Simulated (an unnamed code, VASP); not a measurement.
# Cross-check of CsH between VASP and the unnamed code, part 2 of 2

Wanted: the spread between two codes on one cell, functional and k mesh.  The cell comes out of the VASP series on this material, whose earlier steps may have relaxed, scaled or displaced it; both programs get it as it stands.

VASP 6.6.1 and the unnamed code.

So far. Step 3 (unnamed code: single point, LDA): The run ends at a pressure of -1.94 GPa. Step 5 (VASP: single point, LDA, spin-orbit coupling): The run ends at a pressure of -1.99 GPa.

## Step 6: unnamed code: single point, LDA, spin-orbit coupling

Level of this step: the unnamed code beside VASP: Kohn-Sham DFT, plane waves, LDA, spin-orbit coupling (unnamed code).

The same cell, functional (in two slightly different forms), mesh and smearing now go to the unnamed code, which takes its cutoff from its data sets.

The cell comes out of the VASP series on this material, whose earlier steps may have relaxed, scaled or displaced it; both programs get it as it stands.

Input file input.yaml:

```yaml
crystal:
  lattice:
    - [3.818409, 0.0, 0.0]
    - [0.0, 3.818409, 0.0]
    - [0.0, 0.0, 3.818409]
  atoms:
    - { symbol: Cs, position: [0.0, 0.0, 0.0] }
    - { symbol: H, position: [0.5, 0.5, 0.5] }
hamiltonian:
  xc: lda
  pseudopotentials: { kind: paw_fr }
magnetization:
  noncollinear: true
  spin_orbit: true
kpoints:
  mp_grid: { grid: [8, 8, 8] }
scf:
  occupations: { method: gaussian, width: 0.02 }
  n_extra_bands: 8
output:
  forces: true
  stress: true
  eigenvalues: true
```

Command:

```bash
$ dft run input.yaml --threads 2 --pin off --max-ram 4608MiB --backend cpu --events-out ev --progress --plain --runs-dir out
```

Numbers of over 12 decimals in the logs are rounded to 6 here.

What it wrote:

```text
[...]
non-collinear run that drives no moment, with spin-orbit: no starting moment large enough to seed its density (crystal.atoms[].spin), no starting occupations that ask for one, no magnetisation constraint and no magnetic field, so the semilocal B_xc is pinned to zero
Crystal: 2 atoms, lattice volume = 55.673 Å³
Basis set: ecut = 420 eV, 1045 PW (Γ)
[...]
k-point 0: bands = [... 6 lower, -3.1471, -3.1471, 2.0993, 2.0993, 7.3170, 7.3170, 7.3170, 7.3170, ... 4 higher]
  k-point 1: bands = [... 6 lower, -3.1221, -3.1221, 2.3519, 2.3519, 7.4104, 7.4104, 7.6264, 7.6264, ... 4 higher]
  k-point 2: bands = [... 6 lower, -3.0605, -3.0605, 2.9354, 2.9354, 7.6623, 7.6623, 7.7428, 7.7428, ... 4 higher]
  k-point 34: bands = [... 6 lower, -4.2217, -4.2217, 4.2097, 4.2097, 6.6859, 6.6859, 6.6859, 6.6859, ... 4 higher]
[key lines of the parts left out:]
SCF converged after 7 iterations
Magnetization: |M| = 0.0000 μB,  M = (+0.0000, +0.0000, +0.0000) μB
Free energy (F): -5525.008797 eV
Fermi energy:    5.361186 eV
P = ⅓ Tr σ = -1.9449 GPa (-19.449 kbar)
```

Run time: 3.3 s. Hardware: 2 threads of Arm Neoverse V2, shared host; peak memory 0.4 GiB.

The run ends at a pressure of -1.94 GPa.

## Step 7: Comparison

What differs besides the data sets and the points named for the pairs above, as far as they apply: spin-orbit coupling enters by fully relativistic files in the unnamed code and inside the spheres in VASP. Total energies have different zeros and are not compared.

Both answers:

| quantity | unnamed code | VASP | difference |
| --- | --- | --- | --- |
| pressure (GPa) | -1.94 | -1.99 | +0.05 |
| gap on the k mesh (eV) | 2.303 | 2.265 | +0.038 |

The unnamed code's pressure holds a Pulay correction of 0.03 GPa; VASP's holds none.

## Step 8: VASP: band structure, LDA

Levels along a path test the potential and the projectors away from the mesh points. The cell compared in this pair holds 56.51 Å³, against 55.67 Å³ for the pair before.

Input file INCAR:

```
SYSTEM = CsH
PREC = Accurate
ENCUT = 400
EDIFF = 1E-06
NELM = 100
ISMEAR = 0
SIGMA = 0.02
LREAL = .FALSE.
ALGO = Normal
GGA = CA
NBANDS = 17
LORBIT = 11
LWAVE = .FALSE.
LCHARG = .FALSE.
KPAR = 4
ISIF = 2
```

Input file POSCAR:

```
CsH
1.0
    3.8375010450      0.0000000000      0.0000000000
    0.0000000000      3.8375010450      0.0000000000
    0.0000000000      0.0000000000      3.8375010450
Cs H
1 1
Direct
    0.0000000000      0.0000000000      0.0000000000
    0.5000000000      0.5000000000      0.5000000000
```

Input file KPOINTS:

```
Automatic mesh
0
Gamma
8 8 8
0 0 0
```

Input file KPOINTS_OPT:

```
Line mode
16
Line-mode
Reciprocal
  0.00000000   0.00000000   0.00000000 GAMMA
  0.00000000   0.50000000   0.00000000 X

  0.00000000   0.50000000   0.00000000 X
  0.50000000   0.50000000   0.00000000 M

  0.50000000   0.50000000   0.00000000 M
  0.00000000   0.00000000   0.00000000 GAMMA

  0.00000000   0.00000000   0.00000000 GAMMA
  0.50000000   0.50000000   0.50000000 R

  0.50000000   0.50000000   0.50000000 R
  0.00000000   0.50000000   0.00000000 X

  0.50000000   0.50000000   0.00000000 M
  0.50000000   0.50000000   0.50000000 R
```

The projector-augmented-wave data sets are Cs_sv and H (LDA family, release 64).

Command:

```bash
$ mpirun -np 4 vasp_std
```

What it wrote:

```text
[... set-up lines as in an earlier step ...]
 entering main loop
       N       E                     dE             d eps       ncg     rms          rms(c)
DAV:   1     0.322886719607E+02    0.32289E+02   -0.36259E+03  1190   0.413E+02
DAV:   2    -0.346417195467E+01   -0.35753E+02   -0.33944E+02  1609   0.847E+01
DAV:   3    -0.557630092313E+01   -0.21121E+01   -0.21066E+01  1408   0.199E+01
DAV:   4    -0.558627080890E+01   -0.99699E-02   -0.99694E-02  1453   0.157E+00
[...]
DAV:  11    -0.489358412198E+01   -0.18944E-05   -0.96468E-06  1311   0.756E-03    0.547E-03
DAV:  12    -0.489358262121E+01    0.15008E-05   -0.29864E-06  1296   0.444E-03    0.263E-03
DAV:  13    -0.489358266939E+01   -0.48174E-07   -0.23344E-07   702   0.170E-03
   1 F= -.48935827E+01 E0= -.48935827E+01  d E =-.693710E-29
 Start KPOINTS_OPT (optional k-point list driver)
k-point batch [1-35\96]
       N       E                     dE             ncg
DAV:   1    -0.165626701324E+04   -0.85623E+04     1190
DAV:   2    -0.306172213728E+04   -0.14055E+04     1660
DAV:   3    -0.313982729785E+04   -0.78105E+02     1369
DAV:   4    -0.314021425622E+04   -0.38696E+00     1486
DAV:   5    -0.314021554007E+04   -0.12839E-02     1353
DAV:   6    -0.314021554741E+04   -0.73397E-05     1499
DAV:   7    -0.314021554747E+04   -0.61347E-07     1032
[...]
k-point batch [71-96\96]
       N       E                     dE             ncg
DAV:   1     0.180242310262E+04   -0.90963E+04      884
DAV:   2     0.908038309307E+03   -0.89438E+03     1243
DAV:   3     0.862744862119E+03   -0.45293E+02     1079
DAV:   4     0.862530724321E+03   -0.21414E+00     1012
DAV:   5     0.862530016826E+03   -0.70750E-03     1045
DAV:   6     0.862530013089E+03   -0.37367E-05     1023
DAV:   7     0.862530013057E+03   -0.31341E-07      823
```

From OUTCAR (step 8):

```text
  Total       -0.7454401     -0.7454401     -0.7454401      0.0000000      0.0000000     -0.0000000
  in kB      -21.1338095    -21.1338095    -21.1338095      0.0000000      0.0000000     -0.0000000
  external PRESSURE =     -21.1338095 kB  Pullay stress =       0.0000000 kB

 POSITION                                       TOTAL-FORCE (eV/Angst)
 -----------------------------------------------------------------------------------
      0.00000      0.00000      0.00000         0.000000      0.000000      0.000000
      1.91875      1.91875      1.91875         0.000000      0.000000      0.000000
 -----------------------------------------------------------------------------------
    total drift:                               -0.000000      0.000000      0.000000

  FREE ENERGIE OF THE ION-ELECTRON SYSTEM (eV)
  ---------------------------------------------------
  free  energy   TOTEN  =        -4.8935826694 eV

  energy  without entropy=       -4.8935826694  energy(sigma->0) =       -4.89358267

[... 3 further parts left out ...]
[key lines of the parts left out:]
E-fermi :   0.7669
```

The run ends at a pressure of -2.11 GPa.

## Step 9: unnamed code: band structure, LDA

The same cell, functional (in two slightly different forms), mesh and smearing now go to the unnamed code, which takes its cutoff from its data sets.

The cell comes out of the VASP series on this material, whose earlier steps may have relaxed, scaled or displaced it; both programs get it as it stands.

Input file input.yaml:

```yaml
crystal:
  lattice:
    - [3.837501045, 0.0, 0.0]
    - [0.0, 3.837501045, 0.0]
    - [0.0, 0.0, 3.837501045]
  atoms:
    - { symbol: Cs, position: [0.0, 0.0, 0.0] }
    - { symbol: H, position: [0.5, 0.5, 0.5] }
hamiltonian:
  xc: lda
  pseudopotentials: { kind: paw }
kpoints:
  mp_grid: { grid: [8, 8, 8] }
  band_path:
    path:
      - [0.0, 0.0, 0.0]
      - [0.0, 0.1, 0.0]
      - [0.0, 0.2, 0.0]
      - [0.0, 0.3, 0.0]
      - [0.0, 0.43333, 0.0]
      - [0.0, 0.5, 0.0]
      - [0.1, 0.5, 0.0]
      - [0.2, 0.5, 0.0]
      - [0.33333, 0.5, 0.0]
      - [0.43333, 0.5, 0.0]
      - [0.5, 0.5, 0.0]
      - [0.36667, 0.36667, 0.0]
      - [0.26667, 0.26667, 0.0]
      - [0.16667, 0.16667, 0.0]
      - [0.06667, 0.06667, 0.0]
      - [0.03333, 0.03333, 0.03333]
      - [0.13333, 0.13333, 0.13333]
      - [0.23333, 0.23333, 0.23333]
      - [0.33333, 0.33333, 0.33333]
      - [0.46667, 0.46667, 0.46667]
      - [0.5, 0.5, 0.5]
      - [0.46667, 0.5, 0.46667]
      - [0.36667, 0.5, 0.36667]
      - [0.23333, 0.5, 0.23333]
      - [0.13333, 0.5, 0.13333]
      - [0.03333, 0.5, 0.03333]
      - [0.5, 0.5, 0.03333]
      - [0.5, 0.5, 0.16667]
      - [0.5, 0.5, 0.26667]
      - [0.5, 0.5, 0.36667]
      - [0.5, 0.5, 0.5]
    npoints: 1
scf:
  occupations: { method: gaussian, width: 0.02 }
  n_extra_bands: 7
output:
  forces: true
  stress: true
  eigenvalues: true
  write_density: true
  write_potential: true
  elf: true
  volumetric_format: npy
```

Command:

```bash
$ dft run input.yaml --threads 2 --pin off --max-ram 4608MiB --backend cpu --events-out ev --progress --plain --runs-dir out
```

What it wrote:

```text
[...]
Crystal: 2 atoms, lattice volume = 56.513 Å³
Basis set: ecut = 420 eV, 1141 PW (Γ)
Bands: 12, of which v1, the nominal top of the filled ones, is band 5 counted from 1 (4 counted from 0)
Symmetry: 48 space group operations
[...]
k-points: 35 of 512
[...]
k-point 0: bands = [... 1 lower, -3.8409, -3.8409, -3.8409, 2.0009, 7.2060, 7.2060, 10.9619, 13.3910, ... 3 higher]
  k-point 1: bands = [... 1 lower, -4.1084, -3.8189, -3.8189, 2.2463, 7.2981, 7.5051, 10.5067, 12.1543, ... 3 higher]
  k-point 2: bands = [... 1 lower, -4.6741, -3.7650, -3.7650, 2.8188, 7.5465, 7.5979, 10.6276, 11.0020, ... 3 higher]
  k-point 34: bands = [... 1 lower, -4.8126, -4.8126, -4.8126, 4.1055, 6.5986, 6.5986, 6.5986, 14.7293, ... 3 higher]
[key lines of the parts left out:]
SCF converged after 6 iterations
Free energy (F): -5520.895756 eV
Fermi energy:    5.237968 eV
P = ⅓ Tr σ = -2.0669 GPa (-20.669 kbar)
```

Wall time 1.6 s (2 threads); peak memory 0.29 GiB; 2.5 s of CPU time.

## Step 10: Differences

Compared:

| quantity | unnamed code | VASP | difference |
| --- | --- | --- | --- |
| pressure (GPa) | -2.07 | -2.11 | +0.05 |
| gap over the path points (eV) | 2.265 | 2.236 | +0.030 |

Levels at points of the path, from each program's valence-band top (eV; 4 filled, then empty):

| k (reciprocal lattice) | unnamed code | VASP |
| --- | --- | --- |
| 0.000 0.000 0.000 | -7.95 -7.95 -7.95 -2.10 3.10 3.10 6.86 | -7.97 -7.97 -7.97 -2.13 3.05 3.05 6.84 |
| 0.000 0.100 0.000 | -8.12 -7.93 -7.93 -1.94 3.16 3.31 6.53 | -8.15 -7.96 -7.96 -1.97 3.11 3.26 6.54 |
| 0.000 0.200 0.000 | -8.54 -7.89 -7.89 -1.54 3.33 3.59 6.25 | -8.57 -7.92 -7.92 -1.56 3.28 3.54 6.32 |
| 0.000 0.300 0.000 | -9.00 -7.85 -7.85 -1.02 3.23 3.56 6.54 | -9.03 -7.87 -7.87 -1.05 3.20 3.52 6.51 |
| 0.000 0.433 0.000 | -9.40 -7.80 -7.80 -0.40 2.42 3.84 5.95 | -9.43 -7.83 -7.83 -0.41 2.39 3.79 5.90 |
| 0.000 0.500 0.000 | -9.45 -7.79 -7.79 -0.28 2.27 3.89 5.88 | -9.49 -7.82 -7.82 -0.30 2.24 3.84 5.83 |
| 0.100 0.500 0.000 | -9.43 -7.94 -7.78 -0.37 2.50 4.10 5.63 | -9.46 -7.97 -7.81 -0.39 2.47 4.05 5.62 |
| 0.200 0.500 0.000 | -9.35 -8.31 -7.74 -0.61 2.99 4.77 5.34 | -9.38 -8.34 -7.77 -0.63 2.96 4.74 5.35 |
| 0.333 0.500 0.000 | -9.23 -8.85 -7.69 -1.02 3.65 5.41 6.03 | -9.26 -8.88 -7.71 -1.05 3.62 5.43 6.02 |
| 0.433 0.500 0.000 | -9.16 -9.09 -7.66 -1.24 4.01 5.83 6.36 | -9.19 -9.12 -7.69 -1.27 3.97 5.84 6.42 |

Among the levels compared (up to four filled and three empty ones at each point), filled levels agree within 37 meV and empty ones within 86 meV. The unnamed code's pressure holds a Pulay correction of 0.03 GPa; VASP's holds none.

## Step 11: Looking for the cause

An all-electron run, which needs no data sets, serves as referee.

| run | difference in gap over the path points (eV) |
| --- | --- |
| as above | 0.030 |
| unnamed code's all-electron LAPW method | 0.029 |

The further unnamed-code run took 3.7 s on 2 threads of Arm Neoverse V2, shared host.

## Step 12: Summary of results

| Quantity | Value |
| --- | --- |
| difference in gap on the k mesh (single point, LDA) | 0.031 eV |
| difference in gap on the k mesh (single point, LDA, spin-orbit coupling) | 0.038 eV |
| difference in gap over the path points (band structure, LDA) | 0.030 eV |

**Reading.** The difference in gap on the k mesh is 0.038 eV (single point, LDA, spin-orbit coupling), within the 0.08 eV picked in this series as the mark of a large difference. For band structure, LDA: no further run halves the difference in gap over the path points; only the unnamed code's side was varied. The all-electron run, which needs no data set, lies 0.029 eV from VASP and 1.0e-4 eV from the unnamed code's PAW result, so it sides with the unnamed code. 2 further runs on this material are not shown. How closely two codes agree says nothing of how well the functional describes the real material.

[Lines on the potential files, build, host, timing and source positions are cut from VASP's logs without a mark.]

[Logs are printed without paths, hosts, clocks, repeated set-up lines and the standing remarks that a program may print on its own settings, such as how far it seeks lower states.]

[Hosts, paths, dates, database ids (printed as entryN), source tags and the programs' standing remarks are cut or masked in the printed files.]
